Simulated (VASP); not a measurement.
# Rb2NiF6 (Fm-3m) in VASP: a series of runs

Runs on Rb2NiF6. Level: PBEsol+U. Tasks: single point.

Program: VASP 6.6.1. These are calculated values, not measurements. Logs are shortened: lines on timing, memory, paths and dates and some standing lists are left out, and cuts for length are marked.

**1. Starting point**

The structure is cubic, space group Fm-3m (No. 225). The conventional cell has a = 8.462 Å, b = 8.462 Å, c = 8.462 Å, α = 90.00°, β = 90.00°, γ = 90.00°. Rb (site symmetry -43m) has 12 F at 3.02 Å as nearest neighbours. Around Ni (site symmetry m-3m) lie 6 F at 1.71 Å. Around F (site symmetry 4mm) lie 1 Ni at 1.71 Å.

**2. Single point, PBEsol+U, collinear spin, typed start**

INCAR reads:

```
SYSTEM = Rb2NiF6
ALGO     = Fast           ! electronic algorithm
EDIFF    = 1E-6           ! SCF threshold, eV
ENCUT    = 520            ! plane-wave cutoff, eV
GGA      = PS             ! functional
ISIF     = 2              ! what is computed and relaxed
ISMEAR   = 0              ! smearing method
ISPIN    = 2              ! spin polarisation
LASPH    = .True.         ! aspherical terms in the spheres
LCHARG   = .True.         ! write CHGCAR
LDAU     = .True.         ! DFT+U
LDAUJ    = 0 0 0        
LDAUL    = -1 2 -1        ! shell
LDAUPRINT= 1            
LDAUTYPE = 2            
LDAUU    = 0 3 0          ! U, eV
LELF     = .True.         ! ELF
LMAXMIX  = 4              ! l up to which the mixer works
LORBIT   = 11             ! projections on sites
LREAL    = .False.        ! projectors in reciprocal space
LVHAR    = .True.       
LWAVE    = .False.        ! write WAVECAR
MAGMOM   = 0 0 4 0 0 0 0 0 0 ! initial moments
NBANDS   = 49             ! bands
NELM     = 150            ! most SCF steps
PREC     = Accurate       ! precision mode
SIGMA    = 0.05           ! smearing width, eV
```

KPOINTS reads:

```
k-points
0
Gamma
  4 4 4
  0 0 0
```

POSCAR reads:

```
Rb2NiF6
1.0
    0.0000000000      4.2309998400      4.2309998400
    4.2309998400      0.0000000000      4.2309998400
    4.2309998400      4.2309998400      0.0000000000
Rb Ni F
2 1 6
Direct
    0.2500000000      0.2500000000      0.2500000000
    0.7500000000      0.7500000000      0.7500000000
    0.0000000000      0.0000000000      0.0000000000
    0.7980000000      0.2020000000      0.2020000000
    0.2020000000      0.7980000000      0.2020000000
    0.2020000000      0.7980000000      0.7980000000
    0.7980000000      0.2020000000      0.7980000000
    0.2020000000      0.2020000000      0.7980000000
    0.7980000000      0.7980000000      0.2020000000
```

Potentials or basis: VASP PAW PBE potentials, release 64 (Rb_sv, Ni, F).

Command:

```bash
$ cat potpaw_PBE.64/Rb_sv/POTCAR potpaw_PBE.64/Ni/POTCAR potpaw_PBE.64/F/POTCAR > POTCAR
$ mpirun -np 1 vasp_std > vasp.out
```

OUTCAR:

```text
SYSTEM = Rb2NiF6
   EDIFF = 1E-6
   ENCUT = 520
   GGA = PS
   ISIF = 2
   ISMEAR = 0
   ISPIN = 2
   LASPH = .True.
   LORBIT = 11
   LREAL = .False.
   NELM = 150
   PREC = Accurate

 ion  position               nearest neighbor table
   1  0.250  0.250  0.250-   4 3.02   7 3.02   9 3.02   5 3.02   6 3.02   9 3.02   6 3.02   7 3.02
                             8 3.02   4 3.02   5 3.02   8 3.02   3 3.66   3 3.66   3 3.66   3 3.66
   2  0.750  0.750  0.750-   6 3.02   7 3.02   9 3.02   4 3.02   5 3.02   9 3.02   4 3.02   7 3.02
                             8 3.02   5 3.02   6 3.02   8 3.02   3 3.66   3 3.66   3 3.66   3 3.66
   3  0.000  0.000  0.000-   4 1.71   5 1.71   6 1.71   7 1.71   8 1.71   9 1.71   1 3.66   2 3.66
                             2 3.66   2 3.66   2 3.66   1 3.66   1 3.66   1 3.66
   4  0.798  0.202  0.202-   3 1.71   2 3.02   1 3.02   2 3.02   1 3.02
   5  0.202  0.798  0.202-   3 1.71   2 3.02   1 3.02   2 3.02   1 3.02
   6  0.202  0.798  0.798-   3 1.71   2 3.02   2 3.02   1 3.02   1 3.02
   7  0.798  0.202  0.798-   3 1.71   2 3.02   2 3.02   1 3.02   1 3.02
   8  0.202  0.202  0.798-   3 1.71   2 3.02   1 3.02   2 3.02   1 3.02
   9  0.798  0.798  0.202-   3 1.71   2 3.02   2 3.02   1 3.02   1 3.02

  LATTYP: Found a face centered cubic cell.
 ALAT       =     8.4619996800

  Lattice vectors:

 A1 = (   0.0000000000,   4.2309998400,   4.2309998400)
 A2 = (   4.2309998400,   0.0000000000,   4.2309998400)
 A3 = (   4.2309998400,   4.2309998400,   0.0000000000)

Analysis of symmetry for initial positions (statically):
=====================================================================
 Subroutine PRICEL returns:
 Original cell was already a primitive cell.

 Routine SETGRP: Setting up the symmetry group for a
 face centered cubic supercell.

 Subroutine GETGRP returns: Found 48 space group operations
 (whereof 48 operations were pure point group operations)
 out of a pool of 48 trial point group operations.

The static configuration has the point symmetry O_h .

Analysis of symmetry for dynamics (positions and initial velocities):
=====================================================================
 Subroutine PRICEL returns:
 Original cell was already a primitive cell.

 Routine SETGRP: Setting up the symmetry group for a
 face centered cubic supercell.

 Subroutine GETGRP returns: Found 48 space group operations
 (whereof 48 operations were pure point group operations)
 out of a pool of 48 trial point group operations.

The dynamic configuration has the point symmetry O_h .

Analysis of structural, dynamic, and magnetic symmetry:
=====================================================================
 Subroutine PRICEL returns:
 Original cell was already a primitive cell.

 Routine SETGRP: Setting up the symmetry group for a
 face centered cubic supercell.

 Subroutine GETGRP returns: Found 48 space group operations
 (whereof 48 operations were pure point group operations)
 out of a pool of 48 trial point group operations.

The overall configuration has the point symmetry O_h .

 Subroutine INISYM returns: Found 48 space group operations
 (whereof 48 operations are pure point group operations),
 and found     1 'primitive' translations

----------------------------------------------------------------------------------------

                                     Primitive cell

  volume of cell :     151.4813

  direct lattice vectors                    reciprocal lattice vectors
     0.000000000  4.230999840  4.230999840    -0.118175377  0.118175377  0.118175377
     4.230999840  0.000000000  4.230999840     0.118175377 -0.118175377  0.118175377
     4.230999840  4.230999840  0.000000000     0.118175377  0.118175377 -0.118175377

  length of vectors
     5.983537356  5.983537356  5.983537356     0.204685757  0.204685757  0.204685757

  position of ions in fractional coordinates (direct lattice)
     0.250000000  0.250000000  0.250000000
     0.750000000  0.750000000  0.750000000
     0.000000000  0.000000000  0.000000000
     0.798000000  0.202000000  0.202000000
     0.202000000  0.798000000  0.202000000
     0.202000000  0.798000000  0.798000000
     0.798000000  0.202000000  0.798000000
     0.202000000  0.202000000  0.798000000
[... 91 lines left out ...]
  Thomas-Fermi vector in A             =   2.398913
   LORBIT       =     11    0 simple, 1 ext, 2 COOP (PROOUT), +10 PAW based schemes
 LDA+U is selected, type is set to LDAUTYPE =  2
   angular momentum for each species LDAUL =    -1    2   -1
   U (eV)           for each species LDAUU =   0.0  3.0  0.0
   J (eV)           for each species LDAUJ =   0.0  0.0  0.0
   GGA     = PS    functional components
   LHFCALC =     F    Hartree Fock is set to
   AEXX    =    0.0000 exact exchange contribution
   IVDW    =     0    specifies the selected vdW correction
   LEPSILON=     F    determine dielectric tensor
   LRPA    =     F    only Hartree local field effects (RPA)
 spin polarized calculation
 RMM-DIIS sequential band-by-band and
 Gauss-broadening in eV      SIGMA  =   0.05
  energy-cutoff  :      520.00
  volume of cell :      151.48
 maximum number of plane-waves:      4128
 NGX is ok and might be reduce to    48
   NGX = 23   NGY = 23   NGZ = 23

 number of electron      70.0000009 magnetization      -0.0000375

atom =   3  type =  2  l = 2

 onsite density matrix

spin component  1

  1.0148  0.0000 -0.0000  0.0000  0.0000
  0.0000  1.0148  0.0000 -0.0000 -0.0000
 -0.0000  0.0000  0.5906  0.0000 -0.0000
  0.0000 -0.0000  0.0000  1.0148 -0.0000
  0.0000 -0.0000 -0.0000 -0.0000  0.5906

spin component  2

  1.0148  0.0000 -0.0000  0.0000  0.0000
  0.0000  1.0148  0.0000 -0.0000 -0.0000
 -0.0000  0.0000  0.5906  0.0000 -0.0000
  0.0000 -0.0000  0.0000  1.0148 -0.0000
  0.0000 -0.0000 -0.0000 -0.0000  0.5906

 occupancies and eigenvectors

  o =  0.5906  v =  0.0000  0.0000  0.0000  0.0000  0.0000  0.0000  0.0000 -0.0144  0.0000 -0.9999      0.0000  0.0000  0.0000  0.0000  0.0000  0.0000  0.0000  0.0000  0.0000  0.0000
  o =  0.5906  v =  0.0000  0.0000  0.0000  0.0000  0.0000  0.0000 -0.0000 -0.9999  0.0000  0.0144      0.0000  0.0000  0.0000  0.0000  0.0000  0.0000  0.0000  0.0000  0.0000  0.0000
  o =  0.5906  v =  0.0000 -0.0000  0.0176  0.0000  0.9998  0.0000  0.0000  0.0000  0.0000  0.0000      0.0000  0.0000  0.0000  0.0000  0.0000  0.0000  0.0000  0.0000  0.0000  0.0000
  o =  0.5906  v =  0.0000  0.0000  0.9998 -0.0000 -0.0176  0.0000  0.0000  0.0000  0.0000  0.0000      0.0000  0.0000  0.0000  0.0000  0.0000  0.0000  0.0000  0.0000  0.0000  0.0000
  o =  1.0148  v =  0.0000  0.0172 -0.0000 -0.9999  0.0000  0.0000  0.0000  0.0000  0.0000  0.0000      0.0000  0.0000  0.0000  0.0000  0.0000  0.0000  0.0000  0.0000  0.0000  0.0000
  o =  1.0148  v =  0.0000  0.9999 -0.0000  0.0172  0.0000  0.0000  0.0000  0.0000  0.0000  0.0000      0.0000  0.0000  0.0000  0.0000  0.0000  0.0000  0.0000  0.0000  0.0000  0.0000
  o =  1.0148  v =  1.0000  0.0000  0.0000  0.0000  0.0000  0.0000  0.0000  0.0000  0.0000  0.0000      0.0000  0.0000  0.0000  0.0000  0.0000  0.0000  0.0000  0.0000  0.0000  0.0000
  o =  1.0148  v =  0.0000  0.0000  0.0000  0.0000  0.0000  0.0000 -0.0712  0.0000  0.9975  0.0000      0.0000  0.0000  0.0000  0.0000  0.0000  0.0000  0.0000  0.0000  0.0000  0.0000
  o =  1.0148  v =  0.0000  0.0000  0.0000  0.0000  0.0000  0.0000 -0.9975  0.0000 -0.0712 -0.0000      0.0000  0.0000  0.0000  0.0000  0.0000  0.0000  0.0000  0.0000  0.0000  0.0000
  o =  1.0148  v =  0.0000  0.0000  0.0000  0.0000  0.0000  1.0000  0.0000  0.0000  0.0000  0.0000      0.0000  0.0000  0.0000  0.0000  0.0000  0.0000  0.0000  0.0000  0.0000  0.0000

 number of electron      70.0000009 magnetization       0.0001655

 Free energy of the ion-electron system (eV)
  ---------------------------------------------------
  ext. energy  EPLUGINS =         0.00000000
  ---------------------------------------------------
  free energy    TOTEN  =       -38.01850836 eV

  energy without entropy =      -38.01850836  energy(sigma->0) =      -38.01850836

 E-fermi :  -2.5668     XC(G=0):  -8.7121

 val. band max:       -2.8085218476   @ k =   0.5000   0.5000   0.0000
 cond. band min:       0.0757638388   @ k =   0.5000   0.5000   0.0000
 fundamental gap:      2.8842856864
 Fermi energy:        -2.5668045443

 spin component 1

 k-point     1 :       0.0000    0.0000    0.0000
  band No.  band energies     occupation
      1     -25.1628      1.00000
      2     -25.0325      1.00000
      3     -23.7793      1.00000
      4     -22.9012      1.00000
      5     -22.9012      1.00000
      6     -22.9012      1.00000
[... 389 lines left out ...]
     46       9.8039      0.00000
     47       9.8039      0.00000
 Fermi energy:        -2.5668045443

 spin component 2

 k-point     1 :       0.0000    0.0000    0.0000
  band No.  band energies     occupation
      1     -25.1628      1.00000
      2     -25.0325      1.00000
      3     -23.7793      1.00000
      4     -22.9012      1.00000
      5     -22.9012      1.00000
      6     -22.9012      1.00000
[... 389 lines left out ...]
     46       9.8039      0.00000
     47       9.8039      0.00000
 [bands above 47 left out]

------------------------ aborting loop because EDIFF is reached ----------------------------------------

  FORCE on cell =-STRESS in cart. coord.  units (eV):
  Direction    XX          YY          ZZ          XY          YZ          ZX
  --------------------------------------------------------------------------------------
  -------------------------------------------------------------------------------------
  Total        5.3349546      5.3349546      5.3349546     -0.0000000      0.0000000     -0.0000000
  in kB       56.4263927     56.4263927     56.4263927     -0.0000000      0.0000000     -0.0000000
  external PRESSURE =      56.4263927 kB  Pullay stress =       0.0000000 kB

 VOLUME and BASIS-vectors are now :
 -----------------------------------------------------------------------------
  energy-cutoff  :      520.00
  volume of cell :      151.48
      direct lattice vectors                 reciprocal lattice vectors
     0.000000000  4.230999840  4.230999840    -0.118175377  0.118175377  0.118175377
     4.230999840  0.000000000  4.230999840     0.118175377 -0.118175377  0.118175377
     4.230999840  4.230999840  0.000000000     0.118175377  0.118175377 -0.118175377

 POSITION                                       TOTAL-FORCE (eV/Angst)
 -----------------------------------------------------------------------------------
      2.11550      2.11550      2.11550         0.000000      0.000000     -0.000000
      6.34650      6.34650      6.34650         0.000000      0.000000     -0.000000
      0.00000      0.00000      0.00000         0.000000      0.000000     -0.000000
      1.70932      4.23100      4.23100         1.790407      0.000000     -0.000000
      4.23100      1.70932      4.23100         0.000000      1.790407     -0.000000
      6.75268      4.23100      4.23100        -1.790407      0.000000     -0.000000
      4.23100      6.75268      4.23100         0.000000     -1.790407     -0.000000
      4.23100      4.23100      1.70932         0.000000      0.000000      1.790407
      4.23100      4.23100      6.75268         0.000000      0.000000     -1.790407
 -----------------------------------------------------------------------------------
    total drift:                                0.000000      0.000000      0.000000

  FREE ENERGIE OF THE ION-ELECTRON SYSTEM (eV)
  ---------------------------------------------------
  free  energy   TOTEN  =       -38.0185083636 eV

  energy  without entropy=      -38.0185083636  energy(sigma->0) =      -38.01850836

 total charge

# of ion       s       p       d       tot
------------------------------------------
    1        1.933   5.361   0.016   7.310
    2        1.933   5.361   0.016   7.310
    3        0.589   1.107   8.400  10.096
    4        1.741   4.329   0.000   6.070
    5        1.741   4.329   0.000   6.070
    6        1.741   4.329   0.000   6.070
    7        1.741   4.329   0.000   6.070
    8        1.741   4.329   0.000   6.070
    9        1.741   4.329   0.000   6.070
--------------------------------------------------
tot         14.902  37.802   8.432  61.137

 magnetization (x)

# of ion       s       p       d       tot
------------------------------------------
    1       -0.000  -0.000  -0.000  -0.000
    2       -0.000  -0.000  -0.000  -0.000
    3       -0.000  -0.000  -0.000  -0.000
    4        0.000   0.000   0.000   0.000
    5        0.000   0.000   0.000   0.000
    6        0.000   0.000   0.000   0.000
    7        0.000   0.000   0.000   0.000
    8        0.000   0.000   0.000   0.000
    9        0.000   0.000   0.000   0.000
--------------------------------------------------
tot         -0.000   0.000  -0.000  -0.000
```

Run time: 2.1 min. Hardware: 1 thread of Intel Xeon 6975P-C (Granite Rapids), shared host; peak memory 0.44 GiB.

What came out:

```yaml
Free_energy: -38.0185 eV
Pressure: 5.6 GPa
Largest_force: 1.790 eV/Å
Band_gap_on_the_k_mesh: 2.88 eV, direct
Net_moment: 0.00 μB per cell
Valence_electrons_inside_the_program's_atomic_spheres: Rb 7.31; Ni 10.10; F 6.07
```

Forces on the atoms (eV/Å):
```
Rb   0.000  0.000  0.000
Rb   0.000  0.000  0.000
Ni   0.000  0.000  0.000
F    1.790  0.000  0.000
F    0.000  1.790  0.000
F   -1.790  0.000  0.000
F    0.000 -1.790  0.000
F    0.000  0.000  1.790
F    0.000  0.000 -1.790
```

Levels at points of the mesh, in eV from the valence-band top:
Spin up:
| k point | band 31 | band 32 | band 33 | band 34 | band 35 | band 36 | band 37 | band 38 | band 39 | band 40 |
| --- | --- | --- | --- | --- | --- | --- | --- | --- | --- | --- |
| (0.00, 0.00, 0.00) | -0.09 | -0.09 | 0.00 | 0.00 | 0.00 | 3.15 | 3.15 | 7.44 | 9.75 | 9.75 |
| (0.50, 0.00, 0.00) | -0.19 | -0.15 | -0.15 | -0.01 | -0.01 | 3.07 | 3.07 | 9.21 | 9.77 | 10.91 |
| (0.50, 0.50, 0.00) | -0.25 | -0.24 | -0.10 | 0.00 | 0.00 | 2.88 | 3.16 | 9.49 | 9.87 | 10.46 |
Spin down:
| k point | band 32 | band 33 | band 34 | band 35 | band 36 | band 37 | band 38 | band 39 |
| --- | --- | --- | --- | --- | --- | --- | --- | --- |
| (0.00, 0.00, 0.00) | -0.09 | 0.00 | 0.00 | 0.00 | 3.15 | 3.15 | 7.44 | 9.75 |
| (0.50, 0.00, 0.00) | -0.15 | -0.15 | -0.01 | -0.01 | 3.07 | 3.07 | 9.21 | 9.77 |
| (0.50, 0.50, 0.00) | -0.24 | -0.10 | 0.00 | 0.00 | 2.88 | 3.16 | 9.49 | 9.87 |

Eigenvalues of the final occupation matrices:
```csv
site,spin,trace,eigenvalues
site 3 d,1,4.23,0.59 0.59 1.01 1.01 1.01
site 3 d,2,4.23,0.59 0.59 1.01 1.01 1.01
```

Caveat: the starting moments collapsed, and a magnetic state may lie lower; the PAW data sets were made with another functional, which shifts forces and pressure a little.

**3. Single point, PBEsol+U, collinear spin, zero start**

INCAR reads:

```
PREC     = Accurate       # precision mode
ENCUT    = 520            # plane-wave cutoff, eV
EDIFF    = 1E-6           # SCF threshold, eV
ISMEAR   = 0              # smearing method
SIGMA    = 0.05           # smearing width, eV
LREAL    = F              # projectors in reciprocal space
LASPH    = T              # aspherical terms in the spheres
NELM     = 150            # most SCF steps
ALGO     = Normal         # electronic algorithm
ISIF     = 2              # what is computed and relaxed
LWAVE    = F              # write WAVECAR
LCHARG   = F              # write CHGCAR
ISPIN    = 2              # spin polarisation
MAGMOM   = 0 0 0 0 0 0 0 0 0 # initial moments
LORBIT   = 11             # projections on sites
LMAXMIX  = 4              # l up to which the mixer works
LDAU     = T              # DFT+U
LDAUTYPE = 2            
LDAUL    = -1 2 -1        # shell
LDAUU    = 0 3 0          # U, eV
LDAUJ    = 0 0 0        
LDAUPRINT= 1            
GGA      = PS             # functional
NBANDS   = 49             # bands
```

KPOINTS reads:

```
regular mesh
0
Gamma
  4 4 4
```

POSCAR is that of step 2.

Potentials or basis: VASP PAW PBE potentials, release 64 (Rb_sv, Ni, F).

Command:

```bash
$ cat potpaw_PBE.64/Rb_sv/POTCAR potpaw_PBE.64/Ni/POTCAR potpaw_PBE.64/F/POTCAR > POTCAR
$ mpirun -np 1 vasp_std > vasp.out
```

Wall time 78 s (1 thread of Intel Xeon 6975P-C (Granite Rapids), shared host); peak memory 0.44 GiB.

Results (log left out):

| Property | Result |
| --- | --- |
| Free energy | -38.0185 eV |
| Pressure | 5.6 GPa |
| Largest force | 1.791 eV/Å |
| Band gap on the k mesh | 2.88 eV, direct |
| Net moment | 0.00 μB per cell |
| Valence electrons inside the program's atomic spheres | Rb 7.31; Ni 10.10; F 6.07 |

Forces in eV/Å, atoms in the order of the input:
```
Rb   0.000  0.000  0.000
Rb   0.000  0.000  0.000
Ni   0.000  0.000  0.000
F    1.791  0.000  0.000
F    0.000  1.791  0.000
F   -1.791  0.000  0.000
F    0.000 -1.791  0.000
F    0.000  0.000  1.791
F    0.000  0.000 -1.791
```

Levels at points of the mesh, in eV from the valence-band top:
Spin up:
```
           k point  band 33  band 34  band 35  band 36  band 37  band 38
(0.00, 0.00, 0.00)     0.00     0.00     0.00     3.15     3.15     7.44
(0.50, 0.00, 0.00)    -0.15    -0.01    -0.01     3.07     3.07     9.21
(0.50, 0.50, 0.00)    -0.10     0.00     0.00     2.88     3.16     9.49
```
Spin down:
```
           k point  band 33  band 34  band 35  band 36  band 37  band 38
(0.00, 0.00, 0.00)     0.00     0.00     0.00     3.15     3.15     7.44
(0.50, 0.00, 0.00)    -0.15    -0.01    -0.01     3.07     3.07     9.21
(0.50, 0.50, 0.00)    -0.10     0.00     0.00     2.88     3.16     9.49
```

Eigenvalues of the final occupation matrices:
```
    site  spin  trace               eigenvalues
site 3 d     1   4.23  0.59 0.59 1.01 1.01 1.01
site 3 d     2   4.23  0.59 0.59 1.01 1.01 1.01
```

Caveat: the PAW data sets were made with another functional, which shifts forces and pressure a little. A k mesh can miss the band edges.
